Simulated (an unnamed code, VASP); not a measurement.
# Cross-check of SnS2 between VASP and the unnamed code

One calculation is typed for both programs; each brings its own data sets and cutoff. How far apart do they land? The cell is taken from a series of runs on this material, whose earlier steps may have relaxed, scaled, displaced or heated it; both programs get it as it stands.

Main program and level: unnamed code; plane waves, with VASP 6.6.1 beside it; single point at PBE.

**1. Set-up**

The structure is trigonal, space group P-3m1 (No. 164). Conventional cell: a = 3.702 Å, b = 3.702 Å, c = 6.947 Å, α = 90.00°, β = 90.00°, γ = 120.00°. Sn has 6 S at 2.60 Å nearest. Nearest to S lie 3 Sn at 2.60 Å. Farther neighbours and most contacts between anions are not listed.

**2. The unnamed code: single point, PBE**

The unnamed code runs on its default PAW (the set named soft_2) files.

With cell and atoms fixed, the geometry can't cause a difference; cores, projectors, grids and the points listed under the comparison can.

Contents of input.yaml:

```yaml
crystal:
  lattice:
    - [3.70160981, 0.0, 0.0]
    - [-1.8508049, 3.20568813, 0.0]
    - [0.0, 0.0, 6.94720323]
  atoms:
    - { symbol: Sn, position: [0.0, 0.0, 0.0] }
    - { symbol: S, position: [0.66666667, 0.33333333, 0.78723939] }
    - { symbol: S, position: [0.33333333, 0.66666667, 0.21276061] }
hamiltonian:
  xc: pbe
  pseudopotentials: { kind: paw }
kpoints:
  mp_grid: { grid: [8, 8, 4] }
scf:
  occupations: { method: gaussian, width: 0.03 }
  n_extra_bands: 4
output:
  forces: true
  stress: true
  eigenvalues: true
```

Run with:

```sh
$ dft run input.yaml --threads 2 --pin off --max-ram 4608MiB --backend cpu --events-out ev --progress --plain --runs-dir out
```

Numbers of over 12 decimals in the logs are rounded to 6 here.

The program printed:

```text
scf.n_extra_bands = 4 over 13 filled bands (N_el = 26.0): the run solves 17 bands
Engine: dft, aarch64-unknown-linux-gnu
Pseudopotentials: kind: paw
Pseudopotential: Sn, paw, valence charge 14, recommended cutoff 420 eV (normal), Sn.paw
Pseudopotential: S, paw, valence charge 6, recommended cutoff 420 eV (normal), S.paw
Functional definition: PBE
  parameter kappa = 0.804
  parameter beta = 0.066725
  exchange = pbe_x(kappa = kappa, mu = beta*pi^2/3)
  correlation = pbe_c(beta = beta)
Crystal: 3 atoms, lattice volume = 82.437 Å³
Basis set: ecut = 420 eV, 1607 PW (Γ), exchange–correlation on 50×50×96 points (8 copies of the dense FFT grid, shifted against one another)
Bands: 17, of which v1, the nominal top of the filled ones, is band 13 counted from 1 (12 counted from 0)
Symmetry: 12 space group operations
Space group: P-3m1 (ITA 164), of the structure as read, at distance tolerance 4.4e-5 Å
k-points: 35 of 256
Non-local potential: Sn, projectors of the file, l = 0: 2, l = 1: 2, l = 2: 2, l = 3: 2
Non-local potential: S, projectors of the file, l = 0: 2, l = 1: 2, l = 2: 2
PAW form: soft (Blöchl's): semilocal exchange-correlation on the pseudo side does not see the compensation charge
PAW one-centre angular grid: Sn, 590 points (default); XC on 64 Gauss nodes
PAW one-centre angular grid: S, 110 points (default); XC on 64 Gauss nodes
Initial density: superposition of atomic densities (neutral atoms: chi_scale 0, normalization atom), corrected by the library's trained network
Initial wavefunctions: pseudopotential atomic-orbital guess
Functional: x = pbe(κ = 0.804, μ = 0.219515), c = pbe(β = 0.066725)
SCF iter   1: F=—  HF=-7829.485209 eV  |F-HF|=—  |Δ(HF+E_count)|=         —  Δρ=1.38e-3  dr2=2.15e-3  ethr=1.77e-3  ⟨swp⟩=6.4  Hψ=3560  notcnv=0
preconditioner: auto → Resta (q_TF=auto, 2.251 Å⁻¹)  ε∞=2.7  [insulator: Δε(μ)=1.536 eV  Ē_g=15.885 eV  σ=0.030 eV  W_gap=1.00  n_scr=22 (ndim 8)  ℏωp=20.9 eV  f_vac=0.178  D(μ)=0.00/eV (n_scr^D=0)  ε∞_Penn≈2.7]
SCF iter   2: F=—  HF=-7829.484449 eV  |F-HF|=—  |Δ(HF+E_count)|=   7.60e-4  Δρ=7.34e-4  dr2=4.02e-4  ethr=8.28e-6  ⟨swp⟩=2.3  Hψ=1330  notcnv=0
SCF iter   3: F=—  HF=-7829.484583 eV  |F-HF|=—  |Δ(HF+E_count)|=   1.34e-4  Δρ=2.63e-4  dr2=6.32e-5  ethr=1.54e-6  ⟨swp⟩=2.0  Hψ=1050  notcnv=0
SCF iter   4: F=—  HF=-7829.484645 eV  |F-HF|=—  |Δ(HF+E_count)|=   6.26e-5  Δρ=8.87e-5  dr2=8.65e-6  ethr=2.43e-7  ⟨swp⟩=2.0  Hψ=753  notcnv=0
SCF iter   5: F=—  HF=-7829.484655 eV  |F-HF|=—  |Δ(HF+E_count)|=   9.79e-6  Δρ=1.89e-5  dr2=3.23e-7  ethr=3.33e-8  ⟨swp⟩=2.0  Hψ=1050  notcnv=0
SCF iter   6: F=-7829.484656 eV  HF=-7829.484656 eV  |F-HF|=1.45e-10  |Δ(HF+E_count)|=   5.86e-7  Δρ=3.18e-6  dr2=1.43e-8  ethr=3.85e-10  ⟨swp⟩=6.3  Hψ=2846  notcnv=0
SCF 1 converged in 6 iterations: F = -7829.484656 eV  dr2 = 1.43e-8
  greatest PAW one-centre occupation: 0.993 electrons in one spin orbital (limit 2), on the Sn atom at site 0 (counted from 0), in its partial waves of l = 2
SCF converged after 6 iterations
Free energy (F): -7829.484656 eV
Harris-Foulkes:  -7829.484656 eV  (|F-HF|=1.45e-10)
Internal energy: -7829.484656 eV  (E = F + TS)
E sigma→0 (E₀):  -7829.484656 eV
Fermi energy:    4.779571 eV
--- Per-component energies (eV) ---
  E_band       = -177.213502
  E_kinetic    = 399.111803
  E_local      = -2181.672494  (includes V_loc(G=0)·N_el)
  E_nonlocal   = 26.845578
  E_hartree    = 1110.574312
  E_xc         = -574.052316
  E_vxc        = -267.832040  (∫ρ·V_xc dr)
  E_paw        = -5343.127563  (= ΣΔE_a)
  E_vpaw       = -374.810669  (= ΣTr[D̂ρ^β])
  E_aug_tail   = 0.000003  (compensation charges beyond the density's cutoff)
  E_ewald      = -1267.163980
  E_smearing   = -0.000000  (= −TS)
  E_closure    = 0.000000  (closes the sum)
  Σ components = -7829.484656   (vs F -7829.484656, Δ=0.00e0)
--- Forces (eV/Å), atoms counted from 1 ---
  atom   1  Sn    -0.00000000     0.00000000     0.00000000
  atom   2  S      0.00000000    -0.00000000    -0.00264964
  atom   3  S      0.00000000     0.00000000     0.00264964
  max |Σ_I F_I| component: 3.70e-17 eV/Å
--- Stress (GPa, compression-positive) ---
        0.044008       0.000000      -0.000000
        0.000000       0.044008      -0.000000
       -0.000000      -0.000000       0.026842
  P = ⅓ Tr σ = 0.0383 GPa (0.383 kbar)
--- Band table (eV; the first three rows and the last of 35) ---
  k-point 0: bands = [... 9 lower, 3.5363, 3.5982, 3.8928, 3.8928, 6.0668, 7.7987, 9.4224, 9.4224]
  k-point 1: bands = [... 9 lower, 3.5316, 3.5316, 3.9002, 3.9002, 6.3668, 7.7989, 9.4033, 9.4033]
  k-point 2: bands = [... 9 lower, 3.5269, 3.5269, 3.9074, 3.9074, 6.6223, 7.7971, 9.3842, 9.3842]
  k-point 34: bands = [... 9 lower, 0.6556, 1.3112, 3.4273, 3.6454, 6.6886, 9.8286, 9.9054, 11.1139]
```

Wall time 2.6 s (2 threads of Arm Neoverse N1, shared host); peak memory 0.35 GiB.

The run ends at a pressure of 0.04 GPa, with forces up to 0.0026 eV/Å.

**3. VASP: single point, PBE**

The same cell, functional, mesh and smearing now go to VASP, with its own data sets and cutoff.

Lines of VASP's logs that name or quote its potential files are left out.

Contents of INCAR:

```
SYSTEM = SnS2
PREC = Accurate
ENCUT = 520
EDIFF = 1E-06
NELM = 100
ISMEAR = 0
SIGMA = 0.03
LREAL = .FALSE.
ALGO = Normal
GGA = PE
NBANDS = 19
LORBIT = 11
LWAVE = .FALSE.
LCHARG = .FALSE.
KPAR = 2
ISIF = 2
```

Contents of POSCAR:

```
SnS2
1.0
    3.7016098100      0.0000000000      0.0000000000
   -1.8508049000      3.2056881300      0.0000000000
    0.0000000000      0.0000000000      6.9472032300
Sn S
1 2
Direct
    0.0000000000      0.0000000000      0.0000000000
    0.6666666700      0.3333333300      0.7872393900
    0.3333333300      0.6666666700      0.2127606100
```

Contents of KPOINTS:

```
Automatic mesh
0
Gamma
8 8 4
0 0 0
```

The projector-augmented-wave data sets are Sn_d_GW and S_GW (PBE family, release 64).

Run with:

```sh
$ mpirun -np 2 vasp_std
```

The program printed:

```text
[banner, memory and clock lines left out]
running    2 mpi-ranks, on    1 nodes
 distrk:  each k-point on    1 cores,    2 groups
 distr:  one band on    1 cores,    1 groups

 POSCAR found type information on POSCAR SnS
 POSCAR found :  2 types and       3 ions
 LDA part: xc-table for (Slater+PW92), standard interpolation
 POSCAR, INCAR and KPOINTS ok, starting setup
 FFT: planning ... GRIDC
 FFT: planning ... GRID_SOFT
 FFT: planning ... GRID
 WAVECAR not read
 entering main loop
       N       E                     dE             d eps       ncg     rms          rms(c)
DAV:   1     0.174555094039E+03    0.17456E+03   -0.10855E+04  1942   0.711E+03
DAV:   2     0.513577775871E+01   -0.16942E+03   -0.16436E+03  2304   0.107E+03
DAV:   3    -0.130588215803E+02   -0.18195E+02   -0.17890E+02  2392   0.163E+02
DAV:   4    -0.137214898140E+02   -0.66267E+00   -0.66085E+00  2438   0.243E+01
DAV:   5    -0.137495248412E+02   -0.28035E-01   -0.28029E-01  2236   0.362E+00    0.885E+00
DAV:   6    -0.132424462465E+02    0.50708E+00   -0.11321E+00  2244   0.465E+01    0.525E+00
DAV:   7    -0.132148424151E+02    0.27604E-01   -0.30827E-01  2094   0.877E+00    0.234E+00
DAV:   8    -0.132154624644E+02   -0.62005E-03   -0.39916E-02  1892   0.745E+00    0.345E-01
DAV:   9    -0.132140513316E+02    0.14111E-02   -0.82590E-03  1828   0.331E+00    0.181E-01
DAV:  10    -0.132142331171E+02   -0.18179E-03   -0.16500E-03  2334   0.305E-01    0.319E-02
DAV:  11    -0.132142188989E+02    0.14218E-04   -0.10893E-04  1900   0.110E-01    0.302E-02
DAV:  12    -0.132142309505E+02   -0.12052E-04   -0.27483E-05  1590   0.811E-02    0.539E-03
DAV:  13    -0.132142300893E+02    0.86124E-06   -0.33043E-06  1844   0.473E-02
   1 F= -.13214230E+02 E0= -.13214230E+02  d E =-.329537E-13
```

OUTCAR, selected parts (step 3):

```text
ion  position               nearest neighbor table
   1  0.000  0.000  0.000-   2 2.60   3 2.60   3 2.60   2 2.60   2 2.60   3 2.60
   2  0.667  0.333  0.787-   1 2.60   1 2.60   1 2.60
   3  0.333  0.667  0.213-   1 2.60   1 2.60   1 2.60

  LATTYP: Found a hexagonal cell.
 ALAT       =     3.7016098100
 C/A-ratio  =     1.8768059268

 Subroutine GETGRP returns: Found 12 space group operations
 (whereof 12 operations were pure point group operations)

The static configuration has the point symmetry D_3d.

 Found     35 irreducible k-points:

   k-points           NKPTS =     35   k-points in BZ     NKDIM =     35   number of bands    NBANDS=     19

   dimension x,y,z NGX =    28 NGY =   28 NGZ =   54
   dimension x,y,z NGXF=    56 NGYF=   56 NGZF=  108

   ENCUT  =  520.0 eV  38.22 Ry    6.18 a.u.   6.88  6.88 12.92*2*pi/ulx,y,z

   NELECT =      26.0000    total number of electrons

 k-points in reciprocal lattice and weights: Automatic mesh
   0.00000000  0.00000000  0.00000000       0.004
   0.12500000 -0.00000000  0.00000000       0.023
   0.25000000 -0.00000000  0.00000000       0.023
   0.37500000 -0.00000000  0.00000000       0.023
   0.50000000 -0.00000000  0.00000000       0.012
   0.12500000  0.12500000  0.00000000       0.023
   0.25000000  0.12500000  0.00000000       0.047
   0.37500000  0.12500000  0.00000000       0.047
   0.25000000  0.25000000  0.00000000       0.023
[...]
0.25000000  0.25000000  0.50000000       0.023
   0.37500000  0.25000000  0.50000000       0.023

 average (electrostatic) potential at core
       1 -78.3317       2 -91.7953       3 -91.7953

 E-fermi :   1.8793

 k-point     1 :       0.0000    0.0000    0.0000
  band No.  band energies     occupation
    ...
      9       1.2608      2.00000
     10       1.2608      2.00000
     11       1.3242      2.00000
     12       1.6176      2.00000
     13       1.6176      2.00000
     14       3.7867      0.00000
     15       5.5222      0.00000
     16       7.1435      0.00000
     17       7.1435      0.00000
     18       9.4213      0.00000
    ...

 k-point     2 :       0.1250   -0.0000    0.0000
  band No.  band energies     occupation
    ...
      9       0.1647      2.00000
     10       0.8297      2.00000
     11       1.0155      2.00000
     12       1.3603      2.00000
     13       1.7306      2.00000
     14       4.4080      0.00000
     15       6.1647      0.00000
     16       6.9695      0.00000
     17       7.4844      0.00000
     18       9.9347      0.00000
    ...

 k-point     3 :       0.2500   -0.0000    0.0000
  band No.  band energies     occupation
    ...
      9      -1.2198      2.00000
     10       0.0297      2.00000
     11       0.1936      2.00000
     12       1.4141      2.00000
     13       1.6858      2.00000
     14       4.2873      0.00000
     15       6.4785      0.00000
     16       8.0304      0.00000
     17       8.0569      0.00000
     18       9.1480      0.00000
    ...

  Total       -0.0143747     -0.0143747     -0.0213371     -0.0000000      0.0000000      0.0000000
  in kB       -0.2793743     -0.2793743     -0.4146897     -0.0000000      0.0000000      0.0000000
  external PRESSURE =      -0.3244794 kB  Pullay stress =       0.0000000 kB

  energy-cutoff  :      520.00
  volume of cell :       82.44
      direct lattice vectors                 reciprocal lattice vectors
     3.701609810  0.000000000  0.000000000     0.270152731  0.155972752  0.000000000
    -1.850804900  3.205688130  0.000000000     0.000000000  0.311945504  0.000000000
     0.000000000  0.000000000  6.947203230     0.000000000  0.000000000  0.143942817

 POSITION                                       TOTAL-FORCE (eV/Angst)
 -----------------------------------------------------------------------------------
      0.00000      0.00000      0.00000         0.000000      0.000000      0.000000
      1.85080      1.06856      5.46911         0.000000     -0.000000     -0.000489
     -0.00000      2.13713      1.47809        -0.000000      0.000000      0.000489
 -----------------------------------------------------------------------------------
    total drift:                               -0.000000      0.000000     -0.000000

  FREE ENERGIE OF THE ION-ELECTRON SYSTEM (eV)
  ---------------------------------------------------
  free  energy   TOTEN  =       -13.2142300893 eV

  energy  without entropy=      -13.2142300893  energy(sigma->0) =      -13.21423009

 total charge
# of ion       s       p       d       f       tot
--------------------------------------------------
    1        0.966   0.943  10.168   0.047  12.125
    2        1.355   2.299   0.026   0.000   3.679
    3        1.355   2.299   0.026   0.000   3.679
--------------------------------------------------
tot          3.676   5.540  10.220   0.047  19.483

[... 3 further parts left out ...]
```

The gap is read on the k-mesh alone, so it is an upper bound where the band edges lie off the mesh.

**4. Side by side**

Known differences besides the potentials themselves: the cutoff is 420 eV in the unnamed code and 520 eV in VASP; VASP leaves aspherical gradient terms in its spheres out (LASPH is not set), the unnamed code keeps them. Total energies have different zeros and are not compared.

Both answers:

| quantity | unnamed code | VASP | difference |
| --- | --- | --- | --- |
| pressure (GPa) | 0.04 | -0.03 | +0.07 |
| gap on the k mesh (eV) | 1.540 | 1.536 | +0.004 |

At this near-relaxed geometry the largest component of a force difference is 2 meV/Å. A gap on the mesh is an upper bound, since the band edges may lie between its points. The unnamed code's pressure holds a Pulay correction of 0.03 GPa; VASP's holds none.

**5. What the set-up changes**

Further runs change the set-up of one program: the unnamed code's method, potentials or start, or VASP's data sets, cutoff or form of LDA. The table gives the unnamed code less VASP for each quantity, since a change that brings one quantity closer may part another.

| run | r.m.s. force difference (meV/Å) | pressure (GPa) | gap on the k mesh (eV) |
| --- | --- | --- | --- |
| as above | 1.0 | 0.071 | 0.0040 |
| VASP with the data sets Sn_d and S_h and a cutoff of 650 eV | 1.2 | 0.0096 | 0.0025 |

**6. Summary of results**

```
difference in gap on the k mesh (single point, PBE) : 0.0040 eV
```

In words: The difference in gap on the k mesh is 0.0040 eV (single point, PBE), within the 0.08 eV picked in this series as the mark of a large difference. Single point, PBE, VASP with the data sets Sn_d and S_h and a cutoff of 650 eV: the difference in pressure goes from 0.071 to 0.0096 GPa; the difference in gap on the k mesh goes from 0.0040 to 0.0025 eV. How closely two codes agree says nothing of how well the functional describes the real material.

[Lines on the potential files, build, host, timing and source positions are cut from VASP's logs without a mark.]

[Logs are printed without paths, hosts, clocks, repeated set-up lines and the standing remarks that a program may print on its own settings, such as how far it seeks lower states.]

[Hosts, paths, dates, database ids (printed as entryN), source tags and the programs' standing remarks are cut or masked in the printed files.]
